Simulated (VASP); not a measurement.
# GaSi15 (a cell with a defect) in VASP: further runs

Runs on GaSi15 (a cell with a defect). Level: PBE. Tasks: single point.

Program: VASP 6.6.1. These are calculated values, not measurements. Logs are shortened: lines on timing, memory, paths and dates and some standing lists are left out, and cuts for length are marked.

## (1) The cell of the first run

The cell holds a defect, 32 atoms: a = 9.474 Å, b = 9.474 Å, c = 9.474 Å, α = 109.47°, β = 109.47°, γ = 109.47°.

## (2) Single point, PBE

INCAR reads:

```
ALGO = Normal
EDIFF = 1E-6
ENCUT = 400
GGA = PE
GGA_COMPAT = F
ISIF = 2
ISMEAR = 0
LASPH = T
LCHARG = F
LREAL = Auto
LWAVE = F
NBANDS = 95
NELM = 120
PREC = Accurate
SIGMA = 0.01
```

KPOINTS reads:

```
Automatic mesh
0
Gamma
  1 1 1
  0.25 0.25 0.25
```

POSCAR reads:

```
GaSi15
1.0
   -5.4697269702      5.4697269702      5.4697269702
    5.4697269702     -5.4697269702      5.4697269702
    5.4697269702      5.4697269702     -5.4697269702
Si Ga
30 2
Direct
   -0.0017200689     -0.0039056497      0.2493984899
   -0.0016459736      0.2490148710     -0.0033353863
   -0.0013650401      0.4994490732      0.7514090362
   -0.0013572190      0.7509568413      0.4998874044
    0.2503639985      0.0003117553      0.0007807904
    0.2488419132      0.2467361454      0.7504130187
    0.2487992500      0.7498869021      0.2471566586
    0.5015998678      0.0027430113      0.7527320722
    0.4949163820      0.2388417127      0.4998216338
    0.4948981021      0.4993408685      0.2393831208
    0.5016321354      0.7523086794      0.0033046956
    0.7495173791     -0.0015177512      0.4999148790
    0.7471780968      0.2479357500      0.2483567908
    0.7494183727      0.4993873932     -0.0011196369
    0.7553550790      0.7600221144      0.7604554505
   -0.0007491640      0.0003818793      0.4999177380
   -0.0066443885      0.2389021973      0.2394074035
   -0.0007830038      0.4994623957      0.0008601167
    0.0014442377      0.7509591617      0.7514052266
    0.2470549760     -0.0039205855      0.2470464632
    0.2470586313      0.2465695053     -0.0034459186
    0.2538408118      0.4995524512      0.7605375443
    0.2537771125      0.7599368607      0.4999479903
    0.4982768353     -0.0014869453     -0.0010241231
    0.4998613632      0.2489124529      0.7526476274
    0.4999029027      0.7521765412      0.2494724579
    0.7503915814      0.0028119840      0.7504048587
    0.7500712269      0.2478891007      0.4998384371
    0.7500308694      0.4994543873      0.2483629498
    0.7503593612      0.7498676655      0.0032241021
    0.2141019474      0.4994437128      0.4999931051
    0.5347362199      0.4994170434      0.4999555465
```

Potentials or basis: VASP PAW PBE potentials, release 64 (Si, Ga_d).

On the command line:

```sh
$ cat potpaw_PBE.64/Si/POTCAR potpaw_PBE.64/Ga_d/POTCAR > POTCAR
$ mpirun -np 1 vasp_std > vasp.out
```

OUTCAR:

```text
EDIFF = 1E-6
   ENCUT = 400
   GGA = PE
   ISIF = 2
   ISMEAR = 0
   LASPH = T
   LREAL = Auto
   NELM = 120
   PREC = Accurate

 ion  position               nearest neighbor table
   1  0.998  0.996  0.249-  30 2.34  17 2.35  16 2.36  20 2.36
   2  0.998  0.249  0.997-  27 2.34  17 2.35  18 2.36  21 2.36
   3  0.999  0.499  0.751-  18 2.36  28 2.37  19 2.37  22 2.39
   4  0.999  0.751  0.500-  16 2.36  29 2.37  19 2.37  23 2.39
   5  0.250  0.000  0.001-  21 2.36  20 2.36  24 2.36  19 2.36
   6  0.249  0.247  0.750-  21 2.34  22 2.35  16 2.36  25 2.36
[... 22 lines left out ...]
  29  0.750  0.499  0.248-  14 2.36   4 2.37  13 2.37  10 2.39
  30  0.750  0.750  0.003-   1 2.34  15 2.35  14 2.36  11 2.36
  31  0.214  0.499  0.500-  22 2.37  23 2.37  17 2.37
  32  0.535  0.499  0.500-   9 2.37  15 2.37  10 2.37

  LATTYP: Found a body centered cubic cell.
 ALAT       =    10.9394539404

  Lattice vectors:

 A1 = (  -5.4697269702,   5.4697269702,   5.4697269702)
 A2 = (   5.4697269702,  -5.4697269702,   5.4697269702)
 A3 = (   5.4697269702,   5.4697269702,  -5.4697269702)

Analysis of symmetry for initial positions (statically):
=====================================================================
 Subroutine PRICEL returns:
 Original cell was already a primitive cell.

 Routine SETGRP: Setting up the symmetry group for a
 body centered cubic supercell.

 Subroutine GETGRP returns: Found  1 space group operations
 (whereof  1 operations were pure point group operations)
 out of a pool of 48 trial point group operations.

The static configuration has the point symmetry C_1 .

Analysis of symmetry for dynamics (positions and initial velocities):
=====================================================================
 Subroutine PRICEL returns:
 Original cell was already a primitive cell.

 Routine SETGRP: Setting up the symmetry group for a
 body centered cubic supercell.

 Subroutine GETGRP returns: Found  1 space group operations
 (whereof  1 operations were pure point group operations)
 out of a pool of 48 trial point group operations.

The dynamic configuration has the point symmetry C_1 .

 Subroutine INISYM returns: Found  1 space group operations
 (whereof  1 operations are pure point group operations),
 and found     1 'primitive' translations

----------------------------------------------------------------------------------------

                                     Primitive cell

  volume of cell :     654.5713

  direct lattice vectors                    reciprocal lattice vectors
    -5.469726970  5.469726970  5.469726970     0.000000000  0.091412241  0.091412241
     5.469726970 -5.469726970  5.469726970     0.091412241  0.000000000  0.091412241
     5.469726970  5.469726970 -5.469726970     0.091412241  0.091412241  0.000000000

  length of vectors
     9.473845016  9.473845016  9.473845016     0.129276431  0.129276431  0.129276431

  position of ions in fractional coordinates (direct lattice)
     0.998279931  0.996094350  0.249398490
     0.998354026  0.249014871  0.996664614
     0.998634960  0.499449073  0.751409036
     0.998642781  0.750956841  0.499887404
     0.250363998  0.000311755  0.000780790
     0.248841913  0.246736145  0.750413019
[... 24 lines left out ...]
     0.214101947  0.499443713  0.499993105
     0.534736220  0.499417043  0.499955546

  ion indices of the primitive-cell ions
   primitive index   ion index
                 1           1
                 2           2
                 3           3
                 4           4
                 5           5
                 6           6
[... 24 lines left out ...]
                31          31
                32          32

----------------------------------------------------------------------------------------

 KPOINTS: Automatic mesh

Automatic generation of k-mesh.
 Grid dimensions read from file:
 generate k-points for:    1    1    1

 Generating k-lattice:

  Cartesian coordinates                     Fractional coordinates (reciprocal lattice)
     0.000000000  0.091412241  0.091412241     1.000000000  0.000000000  0.000000000
     0.091412241  0.000000000  0.091412241     0.000000000  1.000000000  0.000000000
     0.091412241  0.091412241  0.000000000     0.000000000  0.000000000  1.000000000

  Length of vectors
     0.129276431  0.129276431  0.129276431

  Shift w.r.t. Gamma in fractional coordinates (k-lattice)
     0.250000000  0.250000000  0.250000000

 Subroutine IBZKPT returns following result:
 ===========================================

 Found      1 irreducible k-points:

 Following reciprocal coordinates:
            Coordinates               Weight
  0.250000  0.250000  0.250000      2.000000
   k-points           NKPTS =      1   k-points in BZ     NKDIM =      1   number of bands    NBANDS=     95
   number of dos      NEDOS =    301   number of ions     NIONS =     32
   total plane-waves  NPLWV = 262144
   dimension x,y,z NGX =    64 NGY =   64 NGZ =   64
   dimension x,y,z NGXF=   128 NGYF=  128 NGZF=  128
   ions per type =              30   2
   NGX,Y,Z   is equivalent  to a cutoff of  11.23, 11.23, 11.23 a.u.
   NGXF,Y,Z  is equivalent  to a cutoff of  22.46, 22.46, 22.46 a.u.
 SYSTEM =  unknown system
   PREC   = accura    normal or accurate (medium, high low for compatibility)
   ISTART =      0    job   : 0-new  1-cont  2-samecut
   ICHARG =      2    charge: 1-file 2-atom 10-const
   ISPIN  =      1    spin polarized calculation?
   LNONCOLLINEAR =      F non collinear calculations
   LSORBIT =      F    spin-orbit coupling
   LASPH  =      T    aspherical Exc in radial PAW
   ENCUT  =  400.0 eV  29.40 Ry    5.42 a.u.  15.45 15.45 15.45*2*pi/ulx,y,z
   NELM   =    120;   NELMIN=  2; NELMDL= -5     # of ELM steps
   EDIFF  = 0.1E-05   stopping-criterion for ELM
   LREAL  =      T    real-space projection
   EDIFFG = 0.1E-04   stopping-criterion for IOM
   NSW    =      0    number of steps for IOM
   IBRION =     -1    ionic relax: 0-MD 1-quasi-New 2-CG
   NFREE  =      0    steps in history (QN), initial steepest desc. (CG)
   ISIF   =      2    stress and relaxation
   ISYM   =      2    0-nonsym 1-usesym 2-fastsym
   POTIM  = 0.5000    time-step for ionic-motion
   TEBEG  =    0.0;   TEEND  =   0.0 temperature during run
   PSTRESS=    0.0 pullay stress
   NELECT =     146.0000    total number of electrons
   NUPDOWN=      -1.0000    fix difference up-down
   EMIN   =  10.00;   EMAX   =-10.00  energy-range for DOS
   EFERMI =   0.00;   METHOD = LEGACY
   ISMEAR =     0;   SIGMA  =   0.01  broadening in eV -4-tet -1-fermi 0-gaus
   EFERMI_NEDOS =   21; number of points for ismear=-14 and -15
   IALGO  =     38    algorithm
   IMIX   =      4    mixing-type and parameters
     AMIX     =   0.40;   BMIX     =  1.00
     AMIX_MAG =   1.60;   BMIX_MAG =  1.00
  volume/ion in A,a.u.               =      20.46       138.04
  Fermi-wavevector in a.u.,A,eV,Ry     =   0.992827  1.876171 13.411330  0.985705
  Thomas-Fermi vector in A             =   2.124666
   LORBIT       =      0    0 simple, 1 ext, 2 COOP (PROOUT), +10 PAW based schemes
   GGA     = PE    functional components
   LHFCALC =     F    Hartree Fock is set to
   AEXX    =    0.0000 exact exchange contribution
   IVDW    =     0    specifies the selected vdW correction
   LEPSILON=     F    determine dielectric tensor
   LRPA    =     F    only Hartree local field effects (RPA)
 non-spin polarized calculation
 Gauss-broadening in eV      SIGMA  =   0.01
  energy-cutoff  :      400.00
  volume of cell :      654.57
 maximum number of plane-waves:     11872
 NGX is ok and might be reduce to    64
   NGX = 31   NGY = 31   NGZ = 31

 number of electron     145.9999993 magnetization

 Free energy of the ion-electron system (eV)
  ---------------------------------------------------
  ext. energy  EPLUGINS =         0.00000000
  ---------------------------------------------------
  free energy    TOTEN  =      -164.91449176 eV

  energy without entropy =     -164.91449176  energy(sigma->0) =     -164.91449176

 E-fermi :   5.2978     XC(G=0):  -9.3605

 val. band max:        5.2291487487   @ k =   0.2500   0.2500   0.2500
 cond. band min:       6.1296659848   @ k =   0.2500   0.2500   0.2500
 fundamental gap:      0.9005172361
 Fermi energy:         5.2977636975

 k-point     1 :       0.2500    0.2500    0.2500
  band No.  band energies     occupation
      1      -9.1865      2.00000
      2      -9.0987      2.00000
      3      -9.0886      2.00000
      4      -9.0886      2.00000
      5      -9.0554      2.00000
      6      -9.0554      2.00000
[... 77 lines left out ...]
     84       7.3247      0.00000
     85       7.3511      0.00000
 [bands above 85 left out]

------------------------ aborting loop because EDIFF is reached ----------------------------------------

  FORCE on cell =-STRESS in cart. coord.  units (eV):
  Direction    XX          YY          ZZ          XY          YZ          ZX
  --------------------------------------------------------------------------------------
  -------------------------------------------------------------------------------------
  Total        6.8218216      6.8084651      6.8096180      3.5675630     -3.5843618      3.5782972
  in kB       16.6975981     16.6649058     16.6677277      8.7322327     -8.7733506      8.7585065
  external PRESSURE =      16.6767439 kB  Pullay stress =       0.0000000 kB

 VOLUME and BASIS-vectors are now :
 -----------------------------------------------------------------------------
  energy-cutoff  :      400.00
  volume of cell :      654.57
      direct lattice vectors                 reciprocal lattice vectors
    -5.469726970  5.469726970  5.469726970     0.000000000  0.091412241  0.091412241
     5.469726970 -5.469726970  5.469726970     0.091412241  0.000000000  0.091412241
     5.469726970  5.469726970 -5.469726970     0.091412241  0.091412241  0.000000000

 POSITION                                       TOTAL-FORCE (eV/Angst)
 -----------------------------------------------------------------------------------
      1.35219      1.37610      9.54454         0.001721      0.001102      0.001194
      1.35280      9.55016      1.37128        -0.000853     -0.000920     -0.002242
      1.37959      6.84041      4.08411        -0.001470      0.004758      0.002077
      1.37947      4.08902      6.83558        -0.000136      0.004193      0.003386
     -1.36345      1.37199      1.36686         0.006517      0.003051      0.000570
      4.09304      4.11607     -1.39388        -0.002142     -0.002698     -0.004726
[... 24 lines left out ...]
      4.29557      1.17408      1.16807        -0.004459      0.001082      0.004327
      2.54143      2.92781      2.92192         0.003061     -0.005543     -0.002897
 -----------------------------------------------------------------------------------
    total drift:                               -0.000964      0.000162     -0.001916

  FREE ENERGIE OF THE ION-ELECTRON SYSTEM (eV)
  ---------------------------------------------------
  free  energy   TOTEN  =      -164.9144917557 eV

  energy  without entropy=     -164.9144917557  energy(sigma->0) =     -164.91449176
```

Run time: 2.5 min. Hardware: 1 thread of Intel Xeon 8481C, shared host; peak memory 0.56 GiB.

Results:

| Item | Value |
| --- | --- |
| Free energy | -164.9145 eV |
| Pressure | 1.7 GPa |
| Largest force | 0.014 eV/Å |
| Band gap on the k mesh | 0.90 eV |

Forces in eV/Å, atoms in the order of the input:
```
Si   0.002  0.001  0.001
Si  -0.001 -0.001 -0.002
Si  -0.001  0.005  0.002
Si   0.000  0.004  0.003
Si   0.007  0.003  0.001
Si  -0.002 -0.003 -0.005
Si   0.001 -0.002  0.001
Si  -0.001 -0.002 -0.003
Si  -0.006  0.009 -0.009
Si  -0.006 -0.009  0.008
Si  -0.002 -0.001 -0.001
Si  -0.002 -0.001 -0.005
Si  -0.005  0.003  0.004
Si  -0.002  0.000 -0.001
Si   0.006  0.010  0.006
Si   0.005 -0.002  0.005
Si  -0.003 -0.010 -0.009
Si   0.000  0.003 -0.001
Si   0.001  0.000 -0.001
Si   0.000  0.003  0.002
Si   0.002  0.004  0.003
Si   0.007  0.006 -0.009
Si   0.007 -0.007  0.008
Si  -0.003  0.000 -0.001
Si  -0.002 -0.001  0.004
Si   0.000  0.001  0.001
Si  -0.001  0.004 -0.001
Si   0.004 -0.001 -0.007
Si  -0.002 -0.004 -0.002
Si  -0.001 -0.006  0.005
Ga  -0.004  0.001  0.004
Ga   0.003 -0.006 -0.003
```

Caveat: the k points lie up to 0.81 Å⁻¹ apart, too coarse for converged energies, forces and pressures.

[end of part 1 of 2]
